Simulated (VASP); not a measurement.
# CdS (F-43m) in VASP: dielectric tensor with PBEsol

Aim: the dielectric tensor of CdS with PBEsol.

Everything below comes from runs of VASP 6.6.1. Logs are shortened: lines on timing, memory, paths and dates and some standing lists are left out, and cuts for length are marked.

### 1 The cell of the first run

The structure is cubic, space group F-43m (No. 216). The conventional cell has a = 5.825 Å, b = 5.825 Å, c = 5.825 Å, α = 90.00°, β = 90.00°, γ = 90.00°. Cd (site symmetry -43m) has 4 S at 2.52 Å within 3.3 Å. S (site symmetry -43m) has 4 Cd at 2.52 Å within 3.3 Å.

### 2 Dielectric tensor, PBEsol

Input file INCAR:

```
SYSTEM = CdS
PREC = Accurate
ENCUT = 520
EDIFF = 1E-8
ISMEAR = 0
SIGMA = 0.01
LREAL = .False.
LASPH = .True.
NELM = 100
ALGO = Normal
ISIF = 2
LWAVE = .False.
LCHARG = .False.
GGA = PS
LEPSILON = .True.
```

Input file KPOINTS:

```
Automatic mesh
0
Gamma
  7 7 7
  0 0 0
```

Input file POSCAR:

```
CdS
1.0
    0.0000000000      2.9125333631      2.9125333631
    2.9125333631      0.0000000000      2.9125333631
    2.9125333631      2.9125333631      0.0000000000
Cd S
1 1
Direct
    0.0000000000      0.0000000000      0.0000000000
    0.2500000000      0.2500000000      0.2500000000
```

Potentials or basis: VASP PAW PBE potentials, release 64 (Cd, S).

Launch:

```bash
cat potpaw_PBE.64/Cd/POTCAR potpaw_PBE.64/S/POTCAR > POTCAR
mpirun -np 1 vasp_std > vasp.out
```

OUTCAR:

```text
SYSTEM = CdS
   PREC = Accurate
   ENCUT = 520
   EDIFF = 1E-8
   ISMEAR = 0
   LREAL = .False.
   LASPH = .True.
   NELM = 100
   ISIF = 2
   GGA = PS
   LEPSILON = .True.

 ion  position               nearest neighbor table
   1  0.000  0.000  0.000-   2 2.52   2 2.52   2 2.52   2 2.52
   2  0.250  0.250  0.250-   1 2.52   1 2.52   1 2.52   1 2.52

  LATTYP: Found a face centered cubic cell.
 ALAT       =     5.8250667262

  Lattice vectors:

 A1 = (   0.0000000000,   2.9125333631,   2.9125333631)
 A2 = (   2.9125333631,   0.0000000000,   2.9125333631)
 A3 = (   2.9125333631,   2.9125333631,   0.0000000000)

Analysis of symmetry for initial positions (statically):
=====================================================================
 Subroutine PRICEL returns:
 Original cell was already a primitive cell.

 Routine SETGRP: Setting up the symmetry group for a
 face centered cubic supercell.

 Subroutine GETGRP returns: Found 24 space group operations
 (whereof 24 operations were pure point group operations)
 out of a pool of 48 trial point group operations.

The static configuration has the point symmetry T_d .

Analysis of symmetry for dynamics (positions and initial velocities):
=====================================================================
 Subroutine PRICEL returns:
 Original cell was already a primitive cell.

 Routine SETGRP: Setting up the symmetry group for a
 face centered cubic supercell.

 Subroutine GETGRP returns: Found 24 space group operations
 (whereof 24 operations were pure point group operations)
 out of a pool of 48 trial point group operations.

The dynamic configuration has the point symmetry T_d .

 Subroutine INISYM returns: Found 24 space group operations
 (whereof 24 operations are pure point group operations),
 and found     1 'primitive' translations

----------------------------------------------------------------------------------------

                                     Primitive cell

  volume of cell :      49.4132

  direct lattice vectors                    reciprocal lattice vectors
     0.000000000  2.912533363  2.912533363    -0.171671853  0.171671853  0.171671853
     2.912533363  0.000000000  2.912533363     0.171671853 -0.171671853  0.171671853
     2.912533363  2.912533363  0.000000000     0.171671853  0.171671853 -0.171671853

  length of vectors
     4.118944183  4.118944183  4.118944183     0.297344372  0.297344372  0.297344372

  position of ions in fractional coordinates (direct lattice)
     0.000000000  0.000000000  0.000000000
     0.250000000  0.250000000  0.250000000

  ion indices of the primitive-cell ions
   primitive index   ion index
                 1           1
                 2           2

----------------------------------------------------------------------------------------

 KPOINTS: Automatic mesh

Automatic generation of k-mesh.
 Grid dimensions read from file:
 generate k-points for:    7    7    7

 Generating k-lattice:

  Cartesian coordinates                     Fractional coordinates (reciprocal lattice)
    -0.024524550  0.024524550  0.024524550     0.142857143  0.000000000  0.000000000
     0.024524550 -0.024524550  0.024524550     0.000000000  0.142857143  0.000000000
     0.024524550  0.024524550 -0.024524550     0.000000000  0.000000000  0.142857143

  Length of vectors
     0.042477767  0.042477767  0.042477767

  Shift w.r.t. Gamma in fractional coordinates (k-lattice)
     0.000000000  0.000000000  0.000000000
[... 71 lines left out ...]
   GGA     = PS    functional components
   LHFCALC =     F    Hartree Fock is set to
   AEXX    =    0.0000 exact exchange contribution
   IVDW    =     0    specifies the selected vdW correction
   LEPSILON=     T    determine dielectric tensor
   LRPA    =     F    only Hartree local field effects (RPA)
 non-spin polarized calculation
 Gauss-broadening in eV      SIGMA  =   0.01
  energy-cutoff  :      520.00
  volume of cell :       49.41
 maximum number of plane-waves:      1363
   NGX = 15   NGY = 15   NGZ = 15

--------------------------------------- Ionic step        1  -------------------------------------------

 number of electron      18.0000004 magnetization

 E-fermi :   1.3433     XC(G=0):  -9.3971

 val. band max:        1.2477347992   @ k =   0.0000   0.0000   0.0000
 cond. band min:       2.2641731524   @ k =   0.0000   0.0000   0.0000
 fundamental gap:      1.0164383532
 Fermi energy:         1.3433101925

 k-point     1 :       0.0000    0.0000    0.0000
  band No.  band energies     occupation
      1     -11.1623      2.00000
      2      -6.4972      2.00000
      3      -6.4972      2.00000
      4      -6.4972      2.00000
      5      -6.0034      2.00000
      6      -6.0034      2.00000
      7       1.2477      2.00000
      8       1.2477      2.00000
      9       1.2477      2.00000
     10       2.2642      0.00000
     11       7.6909      0.00000
     12       7.6909      0.00000
     13       7.6909      0.00000
[... 290 lines left out ...]
  band No.  band energies     occupation
      1     -10.5954      2.00000
      2      -6.2833      2.00000
      3      -6.2310      2.00000
      4      -6.0568      2.00000
      5      -5.9860      2.00000
      6      -5.3881      2.00000
      7      -2.7462      2.00000
      8      -1.3039      2.00000
      9      -0.5808      2.00000
     10       6.0938      0.00000
     11       6.7580      0.00000
     12       8.5331      0.00000
     13       9.6042      0.00000

  FORCE on cell =-STRESS in cart. coord.  units (eV):
  Direction    XX          YY          ZZ          XY          YZ          ZX
  --------------------------------------------------------------------------------------
  -------------------------------------------------------------------------------------
  Total        0.1174120      0.1174120      0.1174120     -0.0000000      0.0000000     -0.0000000
  in kB        3.8069765      3.8069765      3.8069765     -0.0000000      0.0000000     -0.0000000
  external PRESSURE =       3.8069765 kB  Pullay stress =       0.0000000 kB

 VOLUME and BASIS-vectors are now :
 -----------------------------------------------------------------------------
  energy-cutoff  :      520.00
  volume of cell :       49.41
      direct lattice vectors                 reciprocal lattice vectors
     0.000000000  2.912533363  2.912533363    -0.171671853  0.171671853  0.171671853
     2.912533363  0.000000000  2.912533363     0.171671853 -0.171671853  0.171671853
     2.912533363  2.912533363  0.000000000     0.171671853  0.171671853 -0.171671853

 POSITION                                       TOTAL-FORCE (eV/Angst)
 -----------------------------------------------------------------------------------
      0.00000      0.00000      0.00000        -0.000000     -0.000000     -0.000000
      1.45627      1.45627      1.45627         0.000000      0.000000      0.000000
 -----------------------------------------------------------------------------------
    total drift:                               -0.000000     -0.000000     -0.000000

  FREE ENERGIE OF THE ION-ELECTRON SYSTEM (eV)
  ---------------------------------------------------
  free  energy   TOTEN  =        -6.8125553427 eV

  energy  without entropy=       -6.8125553427  energy(sigma->0) =       -6.81255534

 HEAD OF MICROSCOPIC STATIC DIELECTRIC TENSOR (INDEPENDENT PARTICLE, excluding Hartree and local field effects)
 ------------------------------------------------------
           7.752441     0.000000     0.000000
           0.000000     7.752441     0.000000
           0.000000     0.000000     7.752441
 ------------------------------------------------------

 Free energy of the ion-electron system (eV)
  ---------------------------------------------------
  ---------------------------------------------------
  free energy    TOTEN  =        -0.92761926 eV

  energy without entropy =       -0.92761926

------------------------ aborting loop because EDIFF is reached ----------------------------------------

--------------------------------------- Ionic step        2  -------------------------------------------

------------------------ aborting loop because EDIFF is reached ----------------------------------------

--------------------------------------- Ionic step        3  -------------------------------------------

 Free energy of the ion-electron system (eV)
  ---------------------------------------------------
  ---------------------------------------------------
  free energy    TOTEN  =        -0.92761994 eV

  energy without entropy =       -0.92761994

------------------------ aborting loop because EDIFF is reached ----------------------------------------

 PIEZOELECTRIC TENSOR FIELD DIRECTION 3  (e Angst)
 -----------------------------------------------------------------------------
    -0.00094 -2.00361  0.00000           (  0.00000  0.03924  0.00000)
    -2.00361 -0.00094  0.00000           (  0.03924  0.00000  0.00000)
     0.00000  0.00000 -0.00004           (  0.00000  0.00000 -0.00000)

 PIEZOELECTRIC TENSOR FIELD DIRECTION 3  (C/m^2)
 -----------------------------------------------------------------------------
    -0.00031 -0.64965  0.00000
    -0.64965 -0.00031  0.00000
     0.00000  0.00000 -0.00001

 MACROSCOPIC STATIC DIELECTRIC TENSOR (including local field effects in DFT)
 ------------------------------------------------------
           7.392350     0.000000     0.000000
           0.000000     7.392350    -0.000000
           0.000000     0.000000     7.392350
 ------------------------------------------------------

 PIEZOELECTRIC TENSOR (including local field effects)  for field in x, y, z        (e  Angst)
          XX          YY          ZZ          XY          YZ          ZX
  --------------------------------------------------------------------------------
  x    -0.00000     0.00000    -0.00000     0.00000    -2.02726     0.00000
  y     0.00000     0.00000    -0.00000     0.00000     0.00000    -2.02726
  z     0.00000     0.00000    -0.00000    -2.02726     0.00000     0.00000

 PIEZOELECTRIC TENSOR (including local field effects)  for field in x, y, z        (C/m^2)
          XX          YY          ZZ          XY          YZ          ZX
  --------------------------------------------------------------------------------
  x    -0.00000     0.00000    -0.00000     0.00000    -0.65732     0.00000
  y     0.00000     0.00000    -0.00000     0.00000     0.00000    -0.65732
  z     0.00000     0.00000    -0.00000    -0.65732     0.00000     0.00000

 BORN EFFECTIVE CHARGES (including local field effects) (in |e|, cummulative output)
 ---------------------------------------------------------------------------------
 ion    1
    1     2.23372     0.00000     0.00000
    2    -0.00000     2.23372    -0.00000
    3     0.00000     0.00000     2.23372
 ion    2
    1    -2.23372     0.00000     0.00000
    2     0.00000    -2.23372     0.00000
    3    -0.00000    -0.00000    -2.23372
```

Wall time 2 min (1 thread of Intel Xeon 8259CL, shared host); peak memory 0.27 GiB.

Results:

* Band gap on the k mesh: 1.02 eV
* Electronic dielectric tensor (diagonal): 7.39
* Born charges (mean of the diagonal): Cd +2.23; S -2.23 e

Levels at points of the mesh, in eV from the valence-band top:
```tsv
k point	band 7	band 8	band 9	band 10	band 11	band 12
(0.00, 0.00, 0.00)	0.00	0.00	0.00	1.02	6.44	6.44
```

Electronic dielectric tensor:
```
7.39 0.00 0.00
0.00 7.39 0.00
0.00 0.00 7.39
```

Born effective charge tensors (e):
atom 1, Cd
```
2.23 0.00 0.00
0.00 2.23 0.00
0.00 0.00 2.23
```
atom 2, S
```
-2.23  0.00  0.00
 0.00 -2.23  0.00
 0.00  0.00 -2.23
```

Caveat: the PAW data sets were made with another functional, which shifts forces and pressure a little. PBEsol gaps usually lie below the measured ones, often by a third to a half.
